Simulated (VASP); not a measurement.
# EuIn (P4/mmm) in VASP: notebook, part 2 of 3

VASP 6.6.1. Earlier steps stand in the parts before.

### 6 Equation of state, LDA, collinear spin, ferromagnetic start, 31.89 Å³/atom

Input file INCAR:

```
SYSTEM = EuIn
PREC = Accurate
ENCUT = 460
EDIFF = 1E-6
ISMEAR = 1
SIGMA = 0.1
LREAL = .False.
LASPH = .True.
NELM = 100
ALGO = Normal
ISIF = 2
LWAVE = .False.
LCHARG = .False.
ISPIN = 2
MAGMOM = 7 0
LORBIT = 11
LMAXMIX = 6
GGA = CA
ADDGRID = .False.
```

Input file KPOINTS:

```
Automatic mesh
0
Gamma
  8 8 7
  0 0 0
```

Input file POSCAR:

```
EuIn
1.0
    3.8321363841      0.0000000000      0.0000000000
    0.0000000000      3.8321363841      0.0000000000
    0.0000000000      0.0000000000      4.3433263734
Eu In
1 1
Direct
    0.0000000000      0.0000000000      0.0000000000
    0.5000000000      0.5000000000      0.5000000000
```

Potentials or basis: VASP PAW PBE potentials, release 64 (Eu, In).

Run with:

```
cat potpaw_PBE.64/Eu/POTCAR potpaw_PBE.64/In/POTCAR > POTCAR
mpirun -np 1 vasp_std > vasp.out
```

It took 63 s on 1 thread of AMD EPYC 9R45 (Zen 5), shared host; peak memory 0.22 GiB.

These settings aren't checked as converged: the numbers below hold their error.

What came out:

```
Free energy                                           : -15.5200 eV
Pressure                                              : -5.1 GPa
Band gap on the k mesh                                : none (metal or under the smearing width)
Net moment                                            : 7.06 μB per cell
Site moments                                          : Eu +6.61; In +0.05 μB
Valence electrons inside the program's atomic spheres : Eu 14.67; In 2.51
```

Caveat: the PAW data sets were made with another functional, which shifts forces and pressure a little; spin-orbit coupling is left out, which moves the levels of the heavy elements; without U or exact exchange the f levels are misplaced, which can shift volumes.

### 7 Equation of state, LDA, collinear spin, ferromagnetic start, 30.03 Å³/atom

Changes to INCAR since step 6:

```diff
@@ -5,3 +5,3 @@
 ISMEAR = 1
-SIGMA = 0.1
+SIGMA = 0.05
 LREAL = .False.
```

KPOINTS is that of step 6.

Input file POSCAR:

```
EuIn
1.0
    3.7562324500      0.0000000000      0.0000000000
    0.0000000000      3.7562324500      0.0000000000
    0.0000000000      0.0000000000      4.2572971913
Eu In
1 1
Direct
    0.0000000000      0.0000000000      0.0000000000
    0.5000000000      0.5000000000      0.5000000000
```

Run with:

```
cat potpaw_PBE.64/Eu/POTCAR potpaw_PBE.64/In/POTCAR > POTCAR
mpirun -np 1 vasp_std > vasp.out
```

Run time: 66 s. Hardware: 1 thread of AMD EPYC 9R45 (Zen 5), shared host; peak memory 0.21 GiB.

These settings aren't checked as converged: the numbers below hold their error.

Results:

| Item | Value |
| --- | --- |
| Free energy | -15.6158 eV |
| Pressure | -3.6 GPa |
| Band gap on the k mesh | none (metal or under the smearing width) |
| Net moment | 7.04 μB per cell |
| Site moments | Eu +6.59; In +0.05 μB |
| Valence electrons inside the program's atomic spheres | Eu 14.69; In 2.59 |

Caveat: the PAW data sets were made with another functional, which shifts forces and pressure a little; spin-orbit coupling is left out, which moves the levels of the heavy elements; without U or exact exchange the f levels are misplaced, which can shift volumes.

### 8 Equation of state, LDA, collinear spin, ferromagnetic start, 31.89 Å³/atom

INCAR is that of step 7.

KPOINTS is that of step 7.

Input file POSCAR:

```
EuIn
1.0
    3.8321363841      0.0000000000      0.0000000000
    0.0000000000      3.8321363841      0.0000000000
    0.0000000000      0.0000000000      4.3433263734
Eu In
1 1
Direct
    0.0000000000      0.0000000000      0.0000000000
    0.5000000000      0.5000000000      0.5000000000
```

Run with:

```
cat potpaw_PBE.64/Eu/POTCAR potpaw_PBE.64/In/POTCAR > POTCAR
mpirun -np 1 vasp_std > vasp.out
```

Run time: 84 s. Hardware: 1 thread of AMD EPYC 9R45 (Zen 5), shared host; peak memory 0.22 GiB.

The run converged, but some of its settings lie outside the range that counts as converged, so its numbers aren't taken as properties of the crystal.

What came out:

```yaml
Free_energy: -15.5195 eV
Pressure: -5.0 GPa
Band_gap_on_the_k_mesh: none (metal or under the smearing width)
Net_moment: 7.08 μB per cell
Site_moments: Eu +6.61; In +0.05 μB
Valence_electrons_inside_the_program's_atomic_spheres: Eu 14.67; In 2.51
```

Caveat: the PAW data sets were made with another functional, which shifts forces and pressure a little; spin-orbit coupling is left out, which moves the levels of the heavy elements; without U or exact exchange the f levels are misplaced, which can shift volumes.

### 9 Equation of state, LDA, collinear spin, ferromagnetic start, 30.03 Å³/atom

Changes to INCAR since step 8:

```diff
@@ -5,3 +5,3 @@
 ISMEAR = 1
-SIGMA = 0.05
+SIGMA = 0.02
 LREAL = .False.
```

KPOINTS is that of step 8.

Input file POSCAR:

```
EuIn
1.0
    3.7562324500      0.0000000000      0.0000000000
    0.0000000000      3.7562324500      0.0000000000
    0.0000000000      0.0000000000      4.2572971913
Eu In
1 1
Direct
    0.0000000000      0.0000000000      0.0000000000
    0.5000000000      0.5000000000      0.5000000000
```

Potentials or basis: VASP PAW PBE potentials, release 64 (Eu, In).

Run with:

```
cat potpaw_PBE.64/Eu/POTCAR potpaw_PBE.64/In/POTCAR > POTCAR
mpirun -np 1 vasp_std > vasp.out
```

Run time: 70 s. Hardware: 1 thread of AMD EPYC 9R45 (Zen 5), shared host; peak memory 0.21 GiB.

The run converged, but some of its settings lie outside the range that counts as converged, so its numbers aren't taken as properties of the crystal.

Results:

| Item | Value |
| --- | --- |
| Free energy | -15.6155 eV |
| Pressure | -3.6 GPa |
| Band gap on the k mesh | none (metal or under the smearing width) |
| Net moment | 7.05 μB per cell |
| Site moments | Eu +6.60; In +0.05 μB |
| Valence electrons inside the program's atomic spheres | Eu 14.69; In 2.59 |

Caveat: the PAW data sets were made with another functional, which shifts forces and pressure a little; spin-orbit coupling is left out, which moves the levels of the heavy elements; without U or exact exchange the f levels are misplaced, which can shift volumes.

### 10 Equation of state, LDA, collinear spin, ferromagnetic start, 31.89 Å³/atom

INCAR is that of step 9.

KPOINTS is that of step 9.

Input file POSCAR:

```
EuIn
1.0
    3.8321363841      0.0000000000      0.0000000000
    0.0000000000      3.8321363841      0.0000000000
    0.0000000000      0.0000000000      4.3433263734
Eu In
1 1
Direct
    0.0000000000      0.0000000000      0.0000000000
    0.5000000000      0.5000000000      0.5000000000
```

Run with:

```
cat potpaw_PBE.64/Eu/POTCAR potpaw_PBE.64/In/POTCAR > POTCAR
mpirun -np 1 vasp_std > vasp.out
```

Wall time 70 s (1 thread of AMD EPYC 9R45 (Zen 5), shared host); peak memory 0.22 GiB.

These settings aren't checked as converged: the numbers below hold their error.

Results:

| Quantity | Value |
| --- | --- |
| Free energy | -15.5193 eV |
| Pressure | -5.1 GPa |
| Band gap on the k mesh | none (metal or under the smearing width) |
| Net moment | 7.10 μB per cell |
| Site moments | Eu +6.62; In +0.06 μB |
| Valence electrons inside the program's atomic spheres | Eu 14.67; In 2.51 |

Caveat: the PAW data sets were made with another functional, which shifts forces and pressure a little; spin-orbit coupling is left out, which moves the levels of the heavy elements; without U or exact exchange the f levels are misplaced, which can shift volumes.

### 11 Equation of state, LDA, collinear spin, ferromagnetic start, 30.03 Å³/atom

Changes to INCAR since step 10:

```diff
@@ -1,3 +1,3 @@
 SYSTEM = EuIn
-PREC = Accurate
+PREC = Low
 ENCUT = 460
@@ -5,3 +5,3 @@
 ISMEAR = 1
-SIGMA = 0.02
+SIGMA = 0.2
 LREAL = .False.
```

KPOINTS is that of step 10.

Input file POSCAR:

```
EuIn
1.0
    3.7562324500      0.0000000000      0.0000000000
    0.0000000000      3.7562324500      0.0000000000
    0.0000000000      0.0000000000      4.2572971913
Eu In
1 1
Direct
    0.0000000000      0.0000000000      0.0000000000
    0.5000000000      0.5000000000      0.5000000000
```

Run with:

```
cat potpaw_PBE.64/Eu/POTCAR potpaw_PBE.64/In/POTCAR > POTCAR
mpirun -np 1 vasp_std > vasp.out
```

Run time: 49 s. Hardware: 1 thread of AMD EPYC 9R45 (Zen 5), shared host; peak memory 0.17 GiB.

These settings aren't checked as converged: the numbers below hold their error.

What came out:

```yaml
Free_energy: -15.5978 eV
Pressure: -3.6 GPa
Band_gap_on_the_k_mesh: none (metal or under the smearing width)
Net_moment: 7.05 μB per cell
Site_moments: Eu +6.60; In +0.05 μB
Valence_electrons_inside_the_program's_atomic_spheres: Eu 14.69; In 2.59
```

Caveat: the PAW data sets were made with another functional, which shifts forces and pressure a little; spin-orbit coupling is left out, which moves the levels of the heavy elements; without U or exact exchange the f levels are misplaced, which can shift volumes.

### 12 Equation of state, LDA, collinear spin, ferromagnetic start, 31.89 Å³/atom

INCAR is that of step 11.

KPOINTS is that of step 11.

Input file POSCAR:

```
EuIn
1.0
    3.8321363841      0.0000000000      0.0000000000
    0.0000000000      3.8321363841      0.0000000000
    0.0000000000      0.0000000000      4.3433263734
Eu In
1 1
Direct
    0.0000000000      0.0000000000      0.0000000000
    0.5000000000      0.5000000000      0.5000000000
```

Potentials or basis: VASP PAW PBE potentials, release 64 (Eu, In).

Run with:

```
cat potpaw_PBE.64/Eu/POTCAR potpaw_PBE.64/In/POTCAR > POTCAR
mpirun -np 1 vasp_std > vasp.out
```

It took 43 s on 1 thread of AMD EPYC 9R45 (Zen 5), shared host; peak memory 0.18 GiB.

The run converged, but some of its settings lie outside the range that counts as converged, so its numbers aren't taken as properties of the crystal.

What came out:

```yaml
Free_energy: -15.5012 eV
Pressure: -5.1 GPa
Band_gap_on_the_k_mesh: none (metal or under the smearing width)
Net_moment: 7.06 μB per cell
Site_moments: Eu +6.62; In +0.04 μB
Valence_electrons_inside_the_program's_atomic_spheres: Eu 14.68; In 2.51
```

Caveat: the PAW data sets were made with another functional, which shifts forces and pressure a little; spin-orbit coupling is left out, which moves the levels of the heavy elements; without U or exact exchange the f levels are misplaced, which can shift volumes.

### 13 Equation of state, LDA, collinear spin, ferromagnetic start, 30.03 Å³/atom

Changes to INCAR since step 12:

```diff
@@ -1,3 +1,3 @@
 SYSTEM = EuIn
-PREC = Low
+PREC = Normal
 ENCUT = 460
```

KPOINTS is that of step 12.

Input file POSCAR:

```
EuIn
1.0
    3.7562324500      0.0000000000      0.0000000000
    0.0000000000      3.7562324500      0.0000000000
    0.0000000000      0.0000000000      4.2572971913
Eu In
1 1
Direct
    0.0000000000      0.0000000000      0.0000000000
    0.5000000000      0.5000000000      0.5000000000
```

Run with:

```
cat potpaw_PBE.64/Eu/POTCAR potpaw_PBE.64/In/POTCAR > POTCAR
mpirun -np 1 vasp_std > vasp.out
```

It took 64 s on 1 thread of AMD EPYC 9R45 (Zen 5), shared host; peak memory 0.18 GiB.

These settings aren't checked as converged: the numbers below hold their error.

Results:

```yaml
Free_energy: -15.5987 eV
Pressure: -3.6 GPa
Band_gap_on_the_k_mesh: none (metal or under the smearing width)
Net_moment: 7.05 μB per cell
Site_moments: Eu +6.60; In +0.05 μB
Valence_electrons_inside_the_program's_atomic_spheres: Eu 14.69; In 2.59
```

Caveat: the PAW data sets were made with another functional, which shifts forces and pressure a little; spin-orbit coupling is left out, which moves the levels of the heavy elements; without U or exact exchange the f levels are misplaced, which can shift volumes.

### 14 Equation of state, LDA, collinear spin, ferromagnetic start, 31.89 Å³/atom

INCAR is that of step 13.

KPOINTS is that of step 13.

Input file POSCAR:

```
EuIn
1.0
    3.8321363841      0.0000000000      0.0000000000
    0.0000000000      3.8321363841      0.0000000000
    0.0000000000      0.0000000000      4.3433263734
Eu In
1 1
Direct
    0.0000000000      0.0000000000      0.0000000000
    0.5000000000      0.5000000000      0.5000000000
```

Run with:

```
cat potpaw_PBE.64/Eu/POTCAR potpaw_PBE.64/In/POTCAR > POTCAR
mpirun -np 1 vasp_std > vasp.out
```

Run time: 56 s. Hardware: 1 thread of AMD EPYC 9R45 (Zen 5), shared host; peak memory 0.19 GiB.

These settings aren't checked as converged: the numbers below hold their error.

Results:

| Item | Value |
| --- | --- |
| Free energy | -15.5007 eV |
| Pressure | -5.1 GPa |
| Band gap on the k mesh | none (metal or under the smearing width) |
| Net moment | 7.06 μB per cell |
| Site moments | Eu +6.62; In +0.04 μB |
| Valence electrons inside the program's atomic spheres | Eu 14.68; In 2.51 |

Caveat: the PAW data sets were made with another functional, which shifts forces and pressure a little; spin-orbit coupling is left out, which moves the levels of the heavy elements; without U or exact exchange the f levels are misplaced, which can shift volumes.

### 15 Equation of state, LDA, collinear spin, ferromagnetic start, 30.03 Å³/atom

Changes to INCAR since step 14:

```diff
@@ -1,3 +1,3 @@
 SYSTEM = EuIn
-PREC = Normal
+PREC = Accurate
 ENCUT = 460
@@ -6,3 +6,3 @@
 SIGMA = 0.2
-LREAL = .False.
+LREAL = Auto
 LASPH = .True.
```

KPOINTS is that of step 14.

Input file POSCAR:

```
EuIn
1.0
    3.7562324500      0.0000000000      0.0000000000
    0.0000000000      3.7562324500      0.0000000000
    0.0000000000      0.0000000000      4.2572971913
Eu In
1 1
Direct
    0.0000000000      0.0000000000      0.0000000000
    0.5000000000      0.5000000000      0.5000000000
```

Potentials or basis: VASP PAW PBE potentials, release 64 (Eu, In).

Run with:

```
cat potpaw_PBE.64/Eu/POTCAR potpaw_PBE.64/In/POTCAR > POTCAR
mpirun -np 1 vasp_std > vasp.out
```

Run time: 2.9 min. Hardware: 1 thread of AMD EPYC 9R45 (Zen 5), shared host; peak memory 0.18 GiB.

These settings aren't checked as converged: the numbers below hold their error.

Results:

```yaml
Free_energy: -15.5991 eV
Pressure: -3.6 GPa
Band_gap_on_the_k_mesh: none (metal or under the smearing width)
Net_moment: 7.05 μB per cell
Site_moments: Eu +6.60; In +0.05 μB
Valence_electrons_inside_the_program's_atomic_spheres: Eu 14.69; In 2.59
```

Caveat: the PAW data sets were made with another functional, which shifts forces and pressure a little; spin-orbit coupling is left out, which moves the levels of the heavy elements; without U or exact exchange the f levels are misplaced, which can shift volumes.

### 16 Equation of state, LDA, collinear spin, ferromagnetic start, 31.89 Å³/atom

INCAR is that of step 15.

KPOINTS is that of step 15.

Input file POSCAR:

```
EuIn
1.0
    3.8321363841      0.0000000000      0.0000000000
    0.0000000000      3.8321363841      0.0000000000
    0.0000000000      0.0000000000      4.3433263734
Eu In
1 1
Direct
    0.0000000000      0.0000000000      0.0000000000
    0.5000000000      0.5000000000      0.5000000000
```

Run with:

```
cat potpaw_PBE.64/Eu/POTCAR potpaw_PBE.64/In/POTCAR > POTCAR
mpirun -np 1 vasp_std > vasp.out
```

Run time: 2.5 min. Hardware: 1 thread of AMD EPYC 9R45 (Zen 5), shared host; peak memory 0.18 GiB.

These settings aren't checked as converged: the numbers below hold their error.

Results:

```
Free energy                                           : -15.5011 eV
Pressure                                              : -5.1 GPa
Band gap on the k mesh                                : none (metal or under the smearing width)
Net moment                                            : 7.06 μB per cell
Site moments                                          : Eu +6.62; In +0.04 μB
Valence electrons inside the program's atomic spheres : Eu 14.68; In 2.51
```

Caveat: the PAW data sets were made with another functional, which shifts forces and pressure a little; spin-orbit coupling is left out, which moves the levels of the heavy elements; without U or exact exchange the f levels are misplaced, which can shift volumes.

### 17 Equation of state, LDA, collinear spin, ferromagnetic start, 30.03 Å³/atom

Changes to INCAR since step 16:

```diff
@@ -3,6 +3,6 @@
 ENCUT = 460
-EDIFF = 1E-6
+EDIFF = 0.01
 ISMEAR = 1
 SIGMA = 0.2
-LREAL = Auto
+LREAL = .False.
 LASPH = .True.
```

KPOINTS is that of step 16.

Input file POSCAR:

```
EuIn
1.0
    3.7562324500      0.0000000000      0.0000000000
    0.0000000000      3.7562324500      0.0000000000
    0.0000000000      0.0000000000      4.2572971913
Eu In
1 1
Direct
    0.0000000000      0.0000000000      0.0000000000
    0.5000000000      0.5000000000      0.5000000000
```

Run with:

```
cat potpaw_PBE.64/Eu/POTCAR potpaw_PBE.64/In/POTCAR > POTCAR
mpirun -np 1 vasp_std > vasp.out
```

Wall time 53 s (1 thread of AMD EPYC 9R45 (Zen 5), shared host); peak memory 0.21 GiB.

The run converged, but some of its settings lie outside the range that counts as converged, so its numbers aren't taken as properties of the crystal.

What came out:

- Free energy: -15.5986 eV
- Pressure: -3.6 GPa
- Band gap on the k mesh: none (metal or under the smearing width)
- Net moment: 7.01 μB per cell
- Site moments: Eu +6.63; In +0.04 μB
- Valence electrons inside the program's atomic spheres: Eu 14.72; In 2.57

Caveat: the PAW data sets were made with another functional, which shifts forces and pressure a little; spin-orbit coupling is left out, which moves the levels of the heavy elements; without U or exact exchange the f levels are misplaced, which can shift volumes.

### 18 Equation of state, LDA, collinear spin, ferromagnetic start, 31.89 Å³/atom

INCAR is that of step 17.

KPOINTS is that of step 17.

Input file POSCAR:

```
EuIn
1.0
    3.8321363841      0.0000000000      0.0000000000
    0.0000000000      3.8321363841      0.0000000000
    0.0000000000      0.0000000000      4.3433263734
Eu In
1 1
Direct
    0.0000000000      0.0000000000      0.0000000000
    0.5000000000      0.5000000000      0.5000000000
```

Potentials or basis: VASP PAW PBE potentials, release 64 (Eu, In).

Run with:

```
cat potpaw_PBE.64/Eu/POTCAR potpaw_PBE.64/In/POTCAR > POTCAR
mpirun -np 1 vasp_std > vasp.out
```

Run time: 47 s. Hardware: 1 thread of AMD EPYC 9R45 (Zen 5), shared host; peak memory 0.22 GiB.

The run converged, but some of its settings lie outside the range that counts as converged, so its numbers aren't taken as properties of the crystal.

Results:

- Free energy: -15.5015 eV
- Pressure: -8.9 GPa
- Band gap on the k mesh: none (metal or under the smearing width)
- Net moment: 7.03 μB per cell
- Site moments: Eu +6.56; In +0.04 μB
- Valence electrons inside the program's atomic spheres: Eu 14.63; In 2.53

Caveat: the PAW data sets were made with another functional, which shifts forces and pressure a little; spin-orbit coupling is left out, which moves the levels of the heavy elements; without U or exact exchange the f levels are misplaced, which can shift volumes.

### 19 Equation of state, LDA, collinear spin, ferromagnetic start, 30.03 Å³/atom

Changes to INCAR since step 18:

```diff
@@ -3,3 +3,3 @@
 ENCUT = 460
-EDIFF = 0.01
+EDIFF = 0.001
 ISMEAR = 1
```

KPOINTS is that of step 18.

Input file POSCAR:

```
EuIn
1.0
    3.7562324500      0.0000000000      0.0000000000
    0.0000000000      3.7562324500      0.0000000000
    0.0000000000      0.0000000000      4.2572971913
Eu In
1 1
Direct
    0.0000000000      0.0000000000      0.0000000000
    0.5000000000      0.5000000000      0.5000000000
```

Run with:

```
cat potpaw_PBE.64/Eu/POTCAR potpaw_PBE.64/In/POTCAR > POTCAR
mpirun -np 1 vasp_std > vasp.out
```

It took 61 s on 1 thread of AMD EPYC 9R45 (Zen 5), shared host; peak memory 0.21 GiB.

The run converged, but some of its settings lie outside the range that counts as converged, so its numbers aren't taken as properties of the crystal.

Results:

| Quantity | Value |
| --- | --- |
| Free energy | -15.5987 eV |
| Pressure | -3.5 GPa |
| Band gap on the k mesh | none (metal or under the smearing width) |
| Net moment | 7.03 μB per cell |
| Site moments | Eu +6.62; In +0.04 μB |
| Valence electrons inside the program's atomic spheres | Eu 14.71; In 2.58 |

Caveat: the PAW data sets were made with another functional, which shifts forces and pressure a little; spin-orbit coupling is left out, which moves the levels of the heavy elements; without U or exact exchange the f levels are misplaced, which can shift volumes.

(Continued in part 3 of 3.)
